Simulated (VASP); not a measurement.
# SnSe: the band gap up a ladder of functionals

Which functional reproduces the measured band gap of SnSe, and what does it cost? The levels: LDA, PBEsol, PBE, r2SCAN, TB-mBJ, LAK, HSE06, HSEsol, r2SCANh, PBE + SOC and TB-mBJ + SOC. LASPH is on for some levels and off for others; the table marks which. The start is a cell from a database of measured crystal structures.

Program: VASP 6.6.1. Level of theory: LDA; plane waves and PAW (Sn_d, Se), in the first sound run; inputs show where later runs differ. Results are calculated unless marked as measured.

Experimental background.

For SnSe, orthorhombic Pnma layered (pristine undoped p-type crystal polished to about 20 um, 295 K), “Giant Room‐Temperature Power Factor in p‐Type Thermoelectric SnSe under High Pressure” (2022, pmc:9284162) gives, by near-infrared absorption spectroscopy: band gap (indirect optical gap from absorption edge) 0.83 eV [indirect gap from room-temperature absorption edge of a polished piece about 20 µm thick].

The database entry behind the starting cell differs from later determinations by our own check (a about 1 % short), so it need not match the best structure at ambient conditions.

### 1. Starting point

It takes space group Pnma (No. 62, orthorhombic). Conventional cell: a = 11.370 Å, b = 4.186 Å, c = 4.439 Å, α = 90.00°, β = 90.00°, γ = 90.00°. Sn has 5 Se at 2.72 to 3.34 Å nearest. Nearest to Se lie 5 Sn at 2.72 to 3.34 Å. Farther neighbours and most contacts between anions are not listed.

### 2. Bands with LDA, k 2×4×3

Levels along the symmetry lines show where the bands peak and cross; KPOINTS_OPT computes them in the converged potential. LDA, the lowest rung, knows the local density alone.

Input file INCAR:

```
SYSTEM = SnSe
PREC = Accurate
ENCUT = 400
EDIFF = 1E-06
NELM = 100
ISMEAR = 0
SIGMA = 0.02
LREAL = .FALSE.
ALGO = Normal
GGA = CA
NBANDS = 61
LORBIT = 11
LWAVE = .FALSE.
LCHARG = .FALSE.
KPAR = 2
NCORE = 4
```

Input file POSCAR:

```
SnSe
1.0
   11.3700000000      0.0000000000      0.0000000000
    0.0000000000      4.1860000000      0.0000000000
    0.0000000000      0.0000000000      4.4390000000
Sn Se
4 4
Direct
    0.1187000000      0.2500000000      0.0988000000
    0.3813000000      0.7500000000      0.5988000000
    0.6187000000      0.2500000000      0.4012000000
    0.8813000000      0.7500000000      0.9012000000
    0.8555000000      0.2500000000      0.4828000000
    0.6445000000      0.7500000000      0.9828000000
    0.3555000000      0.2500000000      0.0172000000
    0.1445000000      0.7500000000      0.5172000000
```

Input file KPOINTS:

```
Automatic mesh
0
Gamma
2 4 3
0 0 0
```

Input file KPOINTS_OPT:

```
Line mode
12
Line-mode
Reciprocal
  0.00000000   0.00000000   0.00000000 GAMMA
  0.00000000   0.50000000   0.00000000 X

  0.00000000   0.50000000   0.00000000 X
  0.00000000   0.50000000   0.50000000 S

  0.00000000   0.50000000   0.50000000 S
  0.00000000   0.00000000   0.50000000 Y

  0.00000000   0.00000000   0.50000000 Y
  0.00000000   0.00000000   0.00000000 GAMMA

  0.00000000   0.00000000   0.00000000 GAMMA
  0.50000000   0.00000000   0.00000000 Z

  0.50000000   0.00000000   0.00000000 Z
  0.50000000   0.50000000   0.00000000 U

  0.50000000   0.50000000   0.00000000 U
  0.50000000   0.50000000   0.50000000 R

  0.50000000   0.50000000   0.50000000 R
  0.50000000   0.00000000   0.50000000 T

  0.50000000   0.00000000   0.50000000 T
  0.50000000   0.00000000   0.00000000 Z

  0.00000000   0.00000000   0.50000000 Y
  0.50000000   0.00000000   0.50000000 T

  0.50000000   0.50000000   0.00000000 U
  0.00000000   0.50000000   0.00000000 X

  0.00000000   0.50000000   0.50000000 S
  0.50000000   0.50000000   0.50000000 R
```

The projector-augmented-wave data sets are Sn_d and Se (PBE family, release 64).

Command:

```console
$ mpirun -np 8 vasp_std
```

Numbers of over 12 decimals in the logs are rounded to 6 here.

The log of the run:

```text
[banner, memory and clock lines left out]
running    8 mpi-ranks, on    1 nodes
 distrk:  each k-point on    4 cores,    2 groups
 distr:  one band on    4 cores,    1 groups

 POSCAR found type information on POSCAR SnSe
 POSCAR found :  2 types and       8 ions
|                                                                             |
|               ----> ADVICE to this user running VASP <----                  |
|                                                                             |
|     You enforced a specific xc type in the INCAR file but a different       |
|     [... a line on the potential file left out ...]
|     I HOPE YOU KNOW WHAT YOU ARE DOING!                                     |
|                                                                             |

 LDA part: xc-table for (Slater(with rela. corr.)+CA(PZ))
 , standard interpolation
 POSCAR, INCAR and KPOINTS ok, starting setup
 FFT: planning ... GRIDC
 FFT: planning ... GRID_SOFT
 FFT: planning ... GRID
 WAVECAR not read
 entering main loop
       N       E                     dE             d eps       ncg     rms          rms(c)
DAV:   1     0.786360274381E+03    0.78636E+03   -0.30327E+04  1607   0.144E+03
DAV:   2     0.102431981891E+03   -0.68393E+03   -0.64403E+03  1472   0.453E+02
DAV:   3    -0.300689869618E+02   -0.13250E+03   -0.12640E+03  1663   0.163E+02
DAV:   4    -0.387752651989E+02   -0.87063E+01   -0.85978E+01  1712   0.443E+01
DAV:   5    -0.389977699765E+02   -0.22250E+00   -0.22233E+00  1696   0.782E+00    0.633E+00
DAV:   6    -0.382092212070E+02    0.78855E+00   -0.83298E-01  1991   0.587E+00    0.381E+00
DAV:   7    -0.381812612696E+02    0.27960E-01   -0.49583E-01  1979   0.246E+00    0.141E+00
DAV:   8    -0.381726537149E+02    0.86076E-02   -0.40938E-02  1929   0.119E+00    0.368E-01
DAV:   9    -0.381721703231E+02    0.48339E-03   -0.56256E-03  1747   0.442E-01    0.101E-01
DAV:  10    -0.381721203556E+02    0.49967E-04   -0.74473E-04  1932   0.152E-01    0.479E-02
DAV:  11    -0.381721446051E+02   -0.24250E-04   -0.17030E-04  1995   0.640E-02    0.250E-02
DAV:  12    -0.381721286365E+02    0.15969E-04   -0.36717E-05  1972   0.391E-02    0.666E-03
DAV:  13    -0.381721292268E+02   -0.59029E-06   -0.61428E-06  1416   0.817E-03
   1 F= -.38172129E+02 E0= -.38172129E+02  d E =-.512021E-28
 Start KPOINTS_OPT (optional k-point list driver)
k-point batch [1-12\144]
       N       E                     dE             ncg
DAV:   1     0.227252451652E+04   -0.76582E+04     1625
DAV:   2    -0.590895285958E+04   -0.81815E+04     1464
DAV:   3    -0.749377553404E+04   -0.15848E+04     1634
DAV:   4    -0.759951303544E+04   -0.10574E+03     1728
DAV:   5    -0.760228145882E+04   -0.27684E+01     1720
DAV:   6    -0.760237652695E+04   -0.95068E-01     1970
DAV:   7    -0.760237938297E+04   -0.28560E-02     2064
DAV:   8    -0.760237941279E+04   -0.29821E-04     1971
DAV:   9    -0.760237941359E+04   -0.80121E-06     1160
[...]
k-point batch [133-144\144]
       N       E                     dE             ncg
DAV:   1     0.208155185946E+04   -0.25380E+05     1593
DAV:   2    -0.626571376524E+04   -0.83473E+04     1472
DAV:   3    -0.781412909506E+04   -0.15484E+04     1811
DAV:   4    -0.790465802694E+04   -0.90529E+02     1752
DAV:   5    -0.790691709376E+04   -0.22591E+01     1696
DAV:   6    -0.790700513398E+04   -0.88040E-01     2031
DAV:   7    -0.790700721269E+04   -0.20787E-02     1960
DAV:   8    -0.790700724438E+04   -0.31694E-04     2079
DAV:   9    -0.790700724517E+04   -0.78231E-06     1112
```

It took 48 s on 8 MPI ranks of Intel Xeon 6975P-C (Granite Rapids), shared host; peak memory 1.5 GiB.

The logs omit lines about the potential files and the build; timing stands in the text.

Parts of OUTCAR (step 2):

```text
ion  position               nearest neighbor table
   1  0.119  0.250  0.099-   7 2.72   8 2.81   8 2.81   4 3.53   4 3.53
   2  0.381  0.750  0.599-   8 2.72   7 2.81   7 2.81   3 3.53   3 3.53
   3  0.619  0.250  0.401-   5 2.72   6 2.81   6 2.81   2 3.53   2 3.53
   4  0.881  0.750  0.901-   6 2.72   5 2.81   5 2.81   1 3.53   1 3.53
   5  0.855  0.250  0.483-   3 2.72   4 2.81   4 2.81
   6  0.645  0.750  0.983-   4 2.72   3 2.81   3 2.81
   7  0.355  0.250  0.017-   1 2.72   2 2.81   2 2.81
   8  0.145  0.750  0.517-   2 2.72   1 2.81   1 2.81

  LATTYP: Found a simple orthorhombic cell.
 ALAT       =     4.1860000000
 B/A-ratio  =     1.0604395604
 C/A-ratio  =     2.7161968466

 Subroutine GETGRP returns: Found  8 space group operations
 (whereof  2 operations were pure point group operations)

The static configuration has the point symmetry S_2 .
 The point group associated with its full space group is D_2h.

 Found     12 irreducible k-points:

   k-points           NKPTS =     12   k-points in BZ     NKDIM =     12   number of bands    NBANDS=     61

   dimension x,y,z NGX =    80 NGY =   28 NGZ =   30
   dimension x,y,z NGXF=   160 NGYF=   56 NGZF=   60

   ENCUT  =  400.0 eV  29.40 Ry    5.42 a.u.  18.54  6.83  7.24*2*pi/ulx,y,z

   NELECT =      80.0000    total number of electrons

 k-points in reciprocal lattice and weights: Automatic mesh
   0.00000000  0.00000000  0.00000000       0.042
   0.50000000  0.00000000  0.00000000       0.042
   0.00000000  0.25000000  0.00000000       0.083
   0.50000000  0.25000000  0.00000000       0.083
   0.00000000  0.50000000  0.00000000       0.042
   0.50000000  0.50000000  0.00000000       0.042
   0.00000000  0.00000000  0.33333333       0.083
   0.50000000  0.00000000  0.33333333       0.083
   0.00000000  0.25000000  0.33333333       0.167
   0.50000000  0.25000000  0.33333333       0.167
   0.00000000  0.50000000  0.33333333       0.083
   0.50000000  0.50000000  0.33333333       0.083

 average (electrostatic) potential at core
       1-101.1847       2-101.1847       3-101.1847       4-101.1847       5 -52.4540
       6 -52.4540       7 -52.4540       8 -52.4540

 E-fermi :   5.4092

 k-point     1 :       0.0000    0.0000    0.0000
  band No.  band energies     occupation
    ...
     36       3.4970      2.00000
     37       3.7182      2.00000
     38       4.1350      2.00000
     39       4.5651      2.00000
     40       4.7258      2.00000
     41       5.9246      0.00000
     42       8.0291      0.00000
     43       8.1916      0.00000
     44       8.2374      0.00000
     45       8.4546      0.00000
    ...

 k-point     2 :       0.5000    0.0000    0.0000
  band No.  band energies     occupation
    ...
     36       3.1806      2.00000
     37       3.4172      2.00000
     38       3.4172      2.00000
     39       4.6970      2.00000
     40       4.6970      2.00000
     41       7.7733      0.00000
     42       7.7733      0.00000
     43       7.9676      0.00000
     44       7.9676      0.00000
     45       8.8587      0.00000
    ...

 k-point     3 :       0.0000    0.2500    0.0000
  band No.  band energies     occupation
    ...
     36       3.6291      2.00000
     37       3.7804      2.00000
     38       4.4074      2.00000
     39       4.5644      2.00000
     40       4.9683      2.00000
     41       6.1547      0.00000
     42       6.3614      0.00000
     43       7.4756      0.00000
     44       7.6860      0.00000
     45       7.6866      0.00000
    ...

  Total        0.5700716     -3.5728227     -3.5940211      0.0000000      0.0000000      0.0000000
  in kB        4.3230988    -27.0942549    -27.2550118      0.0000000      0.0000000      0.0000000
  external PRESSURE =     -16.6753893 kB  Pullay stress =       0.0000000 kB

  energy-cutoff  :      400.00
  volume of cell :      211.27
      direct lattice vectors                 reciprocal lattice vectors
    11.370000000  0.000000000  0.000000000     0.087950748  0.000000000  0.000000000
     0.000000000  4.186000000  0.000000000     0.000000000  0.238891543  0.000000000
     0.000000000  0.000000000  4.439000000     0.000000000  0.000000000  0.225275963

 POSITION                                       TOTAL-FORCE (eV/Angst)
 -----------------------------------------------------------------------------------
      1.34962      1.04650      0.43857        -0.077080      0.000000      0.102378
      4.33538      3.13950      2.65807         0.077080      0.000000      0.102378
      7.03462      1.04650      1.78093        -0.077080      0.000000     -0.102378
     10.02038      3.13950      4.00043         0.077080     -0.000000     -0.102378
      9.72703      1.04650      2.14315         0.244584     -0.000000      0.103708
      7.32797      3.13950      4.36265        -0.244584     -0.000000      0.103708
      4.04203      1.04650      0.07635         0.244584     -0.000000     -0.103708
      1.64297      3.13950      2.29585        -0.244584     -0.000000     -0.103708
 -----------------------------------------------------------------------------------
    total drift:                                0.000000      0.000000     -0.000000

  FREE ENERGIE OF THE ION-ELECTRON SYSTEM (eV)
  ---------------------------------------------------
  free  energy   TOTEN  =       -38.1721292268 eV

  energy  without entropy=      -38.1721292268  energy(sigma->0) =      -38.17212923

 total charge
# of ion       s       p       d       tot
------------------------------------------
    1        1.335   0.771  10.003  12.108
    2        1.335   0.771  10.003  12.108
    3        1.335   0.771  10.003  12.108
    4        1.335   0.771  10.003  12.108
    5        1.480   2.308   0.026   3.814
    6        1.480   2.308   0.026   3.814
    7        1.480   2.308   0.026   3.814
    8        1.480   2.308   0.026   3.814
--------------------------------------------------
tot         11.262  12.316  40.112  63.690

[... 3 further parts left out ...]
```

Spin-orbit coupling is off here; with elements this heavy it splits and shifts levels by tenths of an eV or more. The PAW data sets were made with PBE, though LDA sets exist; this is a small mismatch.

Numbers from this step:

* SCF cycles: 13
* electrons: 80
* bands: 61
* irreducible k-points: 12
* symmetry operations: 8
* free energy (TOTEN): -38.17 eV
* Fermi energy: 5.409 eV
* pressure: -1.668 GPa
* metallic: no
* least gap on mesh and path: 0.4785 eV
* least direct gap on mesh and path: 0.6284 eV
* valence top at k: 0, 0, 0.3333
* conduction bottom at k: 0, 0.3182, 0
* least direct gap at k: 0, 0.3182, 0

Electronic bands along the path, in eV, zero at the valence-band top; v1 is the highest filled band, c1 the lowest empty one:

```
          point     v4     v3     v2     v1    c1    c2    c3    c4
              Γ  -1.54  -1.12  -0.69  -0.53  0.67  2.77  2.94  2.98
0.45 of the way  -1.52  -0.80  -0.68  -0.40  1.04  1.12  2.36  2.58
              X  -1.00  -1.00  -0.81  -0.81  0.95  0.95  1.36  1.36
0.55 of the way  -2.08  -2.08  -0.98  -0.98  1.45  1.45  3.06  3.06
              S  -2.31  -2.31  -1.45  -1.45  2.70  2.70  3.03  3.03
0.55 of the way  -1.34  -1.34  -0.80  -0.80  1.34  1.34  2.63  2.63
              Y  -0.88  -0.88  -0.34  -0.34  1.15  1.15  1.49  1.49
0.55 of the way  -1.25  -1.17  -0.55  -0.39  0.95  1.45  2.16  2.24
              Γ  -1.54  -1.12  -0.69  -0.53  0.67  2.77  2.94  2.98
0.55 of the way  -1.80  -1.64  -0.64  -0.53  1.60  2.58  2.69  3.12
              Z  -1.84  -1.84  -0.56  -0.56  2.52  2.52  2.71  2.71
0.55 of the way  -1.59  -1.59  -0.47  -0.47  1.37  1.37  2.24  2.24
              U  -1.06  -1.06  -1.06  -1.06  1.42  1.42  1.42  1.42
0.45 of the way  -1.44  -1.44  -1.44  -1.44  2.22  2.22  2.22  2.22
              R  -1.50  -1.50  -1.50  -1.50  2.47  2.47  2.47  2.47
0.45 of the way  -1.76  -1.76  -1.23  -1.23  2.37  2.37  3.12  3.12
              T  -0.57  -0.57  -0.33  -0.33  1.13  1.13  1.56  1.56
0.55 of the way  -1.34  -1.34  -0.63  -0.63  1.97  1.97  2.51  2.51
              Z  -1.84  -1.84  -0.56  -0.56  2.52  2.52  2.71  2.71
      jump to Y  -0.88  -0.88  -0.34  -0.34  1.15  1.15  1.49  1.49
0.55 of the way  -0.67  -0.67  -0.30  -0.30  1.07  1.07  1.53  1.53
              T  -0.57  -0.57  -0.33  -0.33  1.13  1.13  1.56  1.56
      jump to U  -1.06  -1.06  -1.06  -1.06  1.42  1.42  1.42  1.42
0.45 of the way  -1.11  -1.11  -0.91  -0.91  1.14  1.14  1.50  1.50
              X  -1.00  -1.00  -0.81  -0.81  0.95  0.95  1.36  1.36
      jump to S  -2.31  -2.31  -1.45  -1.45  2.70  2.70  3.03  3.03
```

Of the projections kept (Sn, Se), the largest for each band there; the rest of the weight can lie on other orbitals:

```
point       v4       v3       v2       v1       c1       c2       c3       c4
    Γ  Se 0.83  Se 0.58  Se 0.75  Se 0.70  Sn 0.87  Sn 0.70  Sn 0.61  Sn 0.58
    X  Se 0.55  Se 0.55  Se 0.51  Se 0.51  Sn 0.68  Sn 0.68  Sn 0.60  Sn 0.60
    S  Se 0.56  Se 0.56  Se 0.68  Se 0.68  Sn 0.63  Sn 0.63  Se 0.53  Se 0.53
    Y  Sn 0.52  Sn 0.52  Sn 0.52  Sn 0.52  Sn 0.69  Sn 0.69  Sn 0.82  Sn 0.82
    Γ  Se 0.83  Se 0.58  Se 0.75  Se 0.70  Sn 0.87  Sn 0.70  Sn 0.61  Sn 0.58
    Z  Se 0.80  Se 0.80  Se 0.74  Se 0.74  Sn 0.61  Sn 0.61  Sn 0.68  Sn 0.68
```

Force by atom:

```
atom  x (eV/Å)  y (eV/Å)  z (eV/Å)   size
 Sn1    -0.077     0.000     0.102  0.128
 Sn2     0.077     0.000     0.102  0.128
 Sn3    -0.077     0.000    -0.102  0.128
 Sn4     0.077     0.000    -0.102  0.128
 Se5     0.245     0.000     0.104  0.266
 Se6    -0.245     0.000     0.104  0.266
 Se7     0.245     0.000    -0.104  0.266
 Se8    -0.245     0.000    -0.104  0.266
```

The gap is 0.48 eV, indirect.

[end of part 1 of 7]

[Lines on the potential files, build, host, timing and source positions are cut from VASP's logs without a mark.]

[Logs are printed without paths, hosts, clocks, repeated set-up lines and the standing remarks that a program may print on its own settings, such as how far it seeks lower states.]

[Hosts, paths, dates, database ids (printed as entryN), source tags and the programs' standing remarks are cut or masked in the printed files.]

[A measured line is paired with the nearest computed mode of its activity, which favours agreement.]

[In band tables of VASP the shares of atoms and orbitals are scaled to a sum of 1 inside the atoms' spheres.]
